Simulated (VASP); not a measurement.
# Cu3Pd (R-3m) in VASP: a series of runs

The runs below take Cu3Pd through electric field gradients, with PBEsol.

All numbers are computed with VASP 6.6.1; they aren't measurements. Logs are shortened: lines on timing, memory, paths and dates and some standing lists are left out, and cuts for length are marked.

**1. The cell of the first run**

The structure is trigonal, space group R-3m (No. 166). The conventional cell has a = 5.316 Å, b = 5.316 Å, c = 6.318 Å, α = 90.00°, β = 90.00°, γ = 120.00°. Within 3.4 Å of Cu (site symmetry 2/m) lie 8 Cu at 2.61 to 2.66 Å and 4 Pd at 2.61 to 2.66 Å. Pd (site symmetry -3m) has 12 Cu at 2.61 to 2.66 Å within 3.4 Å.

**2. Electric field gradients, PBEsol (equal xy, yz and zx shear strains of -2 %)**

File INCAR:

```
ALGO = Normal
EDIFF = 1E-8
ENCUT = 520
GGA = PS
ISIF = 2
ISMEAR = -1
LASPH = True
LCHARG = False
LEFG = True
LREAL = False
LWAVE = False
NBANDS = 30
NELM = 60
PREC = Accurate
SIGMA = 0.05
```

File KPOINTS:

```
k-points
0
Gamma
  9 9 9
```

File POSCAR:

```
Cu3Pd
1.0
    3.7220000000     -0.0372200000     -0.0372200000
   -0.0372200000      3.7220000000     -0.0372200000
   -0.0372200000     -0.0372200000      3.7220000000
Cu Pd
3 1
Direct
    0.0000000000      0.5000000000      0.5000000000
    0.5000000000      0.0000000000      0.5000000000
    0.5000000000      0.5000000000      0.0000000000
    0.0000000000      0.0000000000      0.0000000000
```

Potentials or basis: VASP PAW PBE potentials, release 64 (Cu, Pd).

Command:

```console
$ cat potpaw_PBE.64/Cu/POTCAR potpaw_PBE.64/Pd/POTCAR > POTCAR
$ mpirun -np 1 vasp_std > vasp.out
```

OUTCAR:

```text
EDIFF = 1E-8
   ENCUT = 520
   GGA = PS
   ISIF = 2
   ISMEAR = -1
   LASPH = True
   LREAL = False
   NELM = 60
   PREC = Accurate

 ion  position               nearest neighbor table
   1  0.000  0.500  0.500-   2 2.61   3 2.61   4 2.61   4 2.61   3 2.61   2 2.61   4 2.66   3 2.66
                             2 2.66   3 2.66   4 2.66   2 2.66
   2  0.500  0.000  0.500-   1 2.61   3 2.61   4 2.61   3 2.61   4 2.61   1 2.61   3 2.66   3 2.66
                             1 2.66   4 2.66   4 2.66   1 2.66
   3  0.500  0.500  0.000-   1 2.61   2 2.61   4 2.61   2 2.61   1 2.61   4 2.61   4 2.66   1 2.66
                             1 2.66   4 2.66   2 2.66   2 2.66
   4  0.000  0.000  0.000-   1 2.61   2 2.61   3 2.61   1 2.61   2 2.61   3 2.61   3 2.66   1 2.66
                             2 2.66   3 2.66   2 2.66   1 2.66

  LATTYP: Found a trigonal (rhomboedric) cell.
 ALAT       =     3.7223721814
 COS(alpha) =    -0.0198960208

  Lattice vectors:

 A1 = (   3.7220000000,  -0.0372200000,  -0.0372200000)
 A2 = (  -0.0372200000,   3.7220000000,  -0.0372200000)
 A3 = (  -0.0372200000,  -0.0372200000,   3.7220000000)

Analysis of symmetry for initial positions (statically):
=====================================================================
 Subroutine PRICEL returns:
 Original cell was already a primitive cell.

 Routine SETGRP: Setting up the symmetry group for a
 trigonal (rhombohedral) supercell.

 Subroutine GETGRP returns: Found 12 space group operations
 (whereof 12 operations were pure point group operations)
 out of a pool of 12 trial point group operations.

The static configuration has the point symmetry D_3d.

Analysis of symmetry for dynamics (positions and initial velocities):
=====================================================================
 Subroutine PRICEL returns:
 Original cell was already a primitive cell.

 Routine SETGRP: Setting up the symmetry group for a
 trigonal (rhombohedral) supercell.

 Subroutine GETGRP returns: Found 12 space group operations
 (whereof 12 operations were pure point group operations)
 out of a pool of 12 trial point group operations.

The dynamic configuration has the point symmetry D_3d.

 Subroutine INISYM returns: Found 12 space group operations
 (whereof 12 operations are pure point group operations),
 and found     1 'primitive' translations

----------------------------------------------------------------------------------------

                                     Primitive cell

  volume of cell :      51.5464

  direct lattice vectors                    reciprocal lattice vectors
     3.722000000 -0.037220000 -0.037220000     0.268727045  0.002714415  0.002714415
    -0.037220000  3.722000000 -0.037220000     0.002714415  0.268727045  0.002714415
    -0.037220000 -0.037220000  3.722000000     0.002714415  0.002714415  0.268727045

  length of vectors
     3.722372181  3.722372181  3.722372181     0.268754462  0.268754462  0.268754462

  position of ions in fractional coordinates (direct lattice)
     1.000000000  0.500000000  0.500000000
     0.500000000  1.000000000  0.500000000
     0.500000000  0.500000000  1.000000000
     0.000000000  0.000000000  0.000000000

  ion indices of the primitive-cell ions
   primitive index   ion index
                 1           1
                 2           2
                 3           3
                 4           4

----------------------------------------------------------------------------------------

 KPOINTS: k-points

Automatic generation of k-mesh.
 Grid dimensions read from file:
 generate k-points for:    9    9    9

 Generating k-lattice:

  Cartesian coordinates                     Fractional coordinates (reciprocal lattice)
     0.029858561  0.000301602  0.000301602     0.111111111 -0.000000000  0.000000000
     0.000301602  0.029858561  0.000301602    -0.000000000  0.111111111  0.000000000
[... 45 lines left out ...]
   ions per type =               3   1
   NGX,Y,Z   is equivalent  to a cutoff of  12.51, 12.51, 12.51 a.u.
   NGXF,Y,Z  is equivalent  to a cutoff of  25.01, 25.01, 25.01 a.u.
 SYSTEM =  unknown system
   PREC   = accura    normal or accurate (medium, high low for compatibility)
   ISTART =      0    job   : 0-new  1-cont  2-samecut
   ICHARG =      2    charge: 1-file 2-atom 10-const
   ISPIN  =      1    spin polarized calculation?
   LNONCOLLINEAR =      F non collinear calculations
   LSORBIT =      F    spin-orbit coupling
   LASPH  =      T    aspherical Exc in radial PAW
   ENCUT  =  520.0 eV  38.22 Ry    6.18 a.u.   6.92  6.92  6.92*2*pi/ulx,y,z
   NELM   =     60;   NELMIN=  2; NELMDL= -5     # of ELM steps
   EDIFF  = 0.1E-07   stopping-criterion for ELM
   LREAL  =      F    real-space projection
   EDIFFG = 0.1E-06   stopping-criterion for IOM
   NSW    =      0    number of steps for IOM
   IBRION =     -1    ionic relax: 0-MD 1-quasi-New 2-CG
   NFREE  =      0    steps in history (QN), initial steepest desc. (CG)
   ISIF   =      2    stress and relaxation
   ISYM   =      2    0-nonsym 1-usesym 2-fastsym
   POTIM  = 0.5000    time-step for ionic-motion
   TEBEG  =    0.0;   TEEND  =   0.0 temperature during run
   PSTRESS=    0.0 pullay stress
   NELECT =      43.0000    total number of electrons
   NUPDOWN=      -1.0000    fix difference up-down
   EMIN   =  10.00;   EMAX   =-10.00  energy-range for DOS
   EFERMI =   0.00;   METHOD = LEGACY
   ISMEAR =    -1;   SIGMA  =   0.05  broadening in eV -4-tet -1-fermi 0-gaus
   EFERMI_NEDOS =   21; number of points for ismear=-14 and -15
   IALGO  =     38    algorithm
   IMIX   =      4    mixing-type and parameters
     AMIX     =   0.40;   BMIX     =  1.00
     AMIX_MAG =   1.60;   BMIX_MAG =  1.00
  volume/ion in A,a.u.               =      12.89        86.96
  Fermi-wavevector in a.u.,A,eV,Ry     =   1.541103  2.912262 32.313817  2.374999
  Thomas-Fermi vector in A             =   2.647096
   LORBIT       =      0    0 simple, 1 ext, 2 COOP (PROOUT), +10 PAW based schemes
   GGA     = PS    functional components
   LHFCALC =     F    Hartree Fock is set to
   AEXX    =    0.0000 exact exchange contribution
   IVDW    =     0    specifies the selected vdW correction
   LEPSILON=     F    determine dielectric tensor
   LRPA    =     F    only Hartree local field effects (RPA)
 non-spin polarized calculation
  energy-cutoff  :      520.00
  volume of cell :       51.55
 maximum number of plane-waves:      1401
   NGX = 13   NGY = 13   NGZ = 13

 number of electron      43.0000086 magnetization

 Free energy of the ion-electron system (eV)
  ---------------------------------------------------
  ext. energy  EPLUGINS =         0.00000000
  ---------------------------------------------------
  free energy    TOTEN  =       -19.20246935 eV

  energy without entropy =      -19.18983942  energy(sigma->0) =      -19.19615438

 E-fermi :   7.5529     XC(G=0): -12.8718

 val. band max:        7.5524139573   @ k =  -0.3333   0.4444   0.3333
 cond. band min:       7.5633512687   @ k =  -0.4444   0.4444   0.4444
 fundamental gap:      0.0109373114
 Fermi energy:         7.5529100273

 k-point     1 :       0.0000    0.0000    0.0000
  band No.  band energies     occupation
      1      -0.8883      2.00000
      2       2.6078      2.00000
      3       2.6078      2.00000
      4       3.3071      2.00000
      5       3.3220      2.00000
      6       3.3220      2.00000
[... 781 lines left out ...]
     29      18.3216      0.00000
     30      19.0061      0.00000

 [... further k-points ...]

------------------------ aborting loop because EDIFF is reached ----------------------------------------

  FORCE on cell =-STRESS in cart. coord.  units (eV):
  Direction    XX          YY          ZZ          XY          YZ          ZX
  --------------------------------------------------------------------------------------
  -------------------------------------------------------------------------------------
  Total       -2.5022651     -2.5022651     -2.5022651      0.4446257      0.4446257      0.4446257
  in kB      -77.7760644    -77.7760644    -77.7760644     13.8199741     13.8199741     13.8199741
  external PRESSURE =     -77.7760644 kB  Pullay stress =       0.0000000 kB

 VOLUME and BASIS-vectors are now :
 -----------------------------------------------------------------------------
  energy-cutoff  :      520.00
  volume of cell :       51.55
      direct lattice vectors                 reciprocal lattice vectors
     3.722000000 -0.037220000 -0.037220000     0.268727045  0.002714415  0.002714415
    -0.037220000  3.722000000 -0.037220000     0.002714415  0.268727045  0.002714415
    -0.037220000 -0.037220000  3.722000000     0.002714415  0.002714415  0.268727045

 POSITION                                       TOTAL-FORCE (eV/Angst)
 -----------------------------------------------------------------------------------
     -0.03722      1.84239      1.84239         0.000000     -0.000000     -0.000000
      1.84239     -0.03722      1.84239         0.000000      0.000000      0.000000
      1.84239      1.84239     -0.03722        -0.000000     -0.000000      0.000000
      0.00000      0.00000      0.00000         0.000000     -0.000000      0.000000
 -----------------------------------------------------------------------------------
    total drift:                                0.000000      0.000000      0.000000

  FREE ENERGIE OF THE ION-ELECTRON SYSTEM (eV)
  ---------------------------------------------------
  free  energy   TOTEN  =       -19.2024693469 eV

  energy  without entropy=      -19.1898394185  energy(sigma->0) =      -19.19615438

 Electric field gradients (V/A^2)
---------------------------------------------------------------------
 ion       V_xx      V_yy      V_zz      V_xy      V_xz      V_yz
---------------------------------------------------------------------
   1      25.031   -12.516   -12.516     0.659     0.659    -2.452
   2     -12.516    25.031   -12.516     0.659    -2.452     0.659
   3     -12.516   -12.516    25.031    -2.452     0.659     0.659
   4      -0.000    -0.000     0.000    -2.470    -2.470    -2.470
---------------------------------------------------------------------

 Electric field gradients after diagonalization (V/A^2)
 (convention: |V_zz| > |V_xx| > |V_yy|)
----------------------------------------------------------------------
 ion       V_xx      V_yy      V_zz     asymmetry (V_yy - V_xx)/ V_zz
----------------------------------------------------------------------
   1     -14.990   -10.064    25.053       0.197
   2     -14.990   -10.064    25.053       0.197
   3     -14.990   -10.064    25.053       0.197
   4       2.470     2.470    -4.941       0.000
----------------------------------------------------------------------

           NMR quadrupolar parameters

 Cq : quadrupolar parameter    Cq=e*Q*V_zz/h
 eta: asymmetry parameters     (V_yy - V_xx)/ V_zz
 Q  : nuclear electric quadrupole moment in mb (millibarn)
----------------------------------------------------------------------
 ion       Cq(MHz)       eta       Q (mb)
----------------------------------------------------------------------
   1       0.061       0.197       1.000
   2       0.061       0.197       1.000
   3       0.061       0.197       1.000
   4      -0.012       0.000       1.000
----------------------------------------------------------------------
```

It took 1.7 min on 1 thread of Intel Xeon Platinum 8488C (Sapphire Rapids), shared host; peak memory 0.24 GiB.

Results:

```yaml
Free_energy: -19.2025 eV
Pressure: -7.8 GPa
Band_gap_on_the_k_mesh: zero (an odd number of electrons rules out a gap without spin polarisation)
Largest_electric_field_gradient_by_atom: Cu +25.1; Pd -4.9 V/Å²
```

Electric field gradients, principal values (V/Å²):
```csv
atom,least,middle,greatest (by size)
1 Cu,-10.064,-14.990,25.053
2 Cu,-10.064,-14.990,25.053
3 Cu,-10.064,-14.990,25.053
4 Pd,2.470,2.470,-4.941
```

Caveat: the cell differs from its parent crystal (equal xy, yz and zx shear strains of -2 %); the cell stands under tension; without QUAD_EFG the Cq values of the log hold for a quadrupole moment of 1 mb, not for the nuclei; the PAW data sets were made with another functional, which shifts forces and pressure a little.

(Continued in part 2 of 2.)

The gap in the log of VASP goes by the Fermi energy; the results here count the filled bands.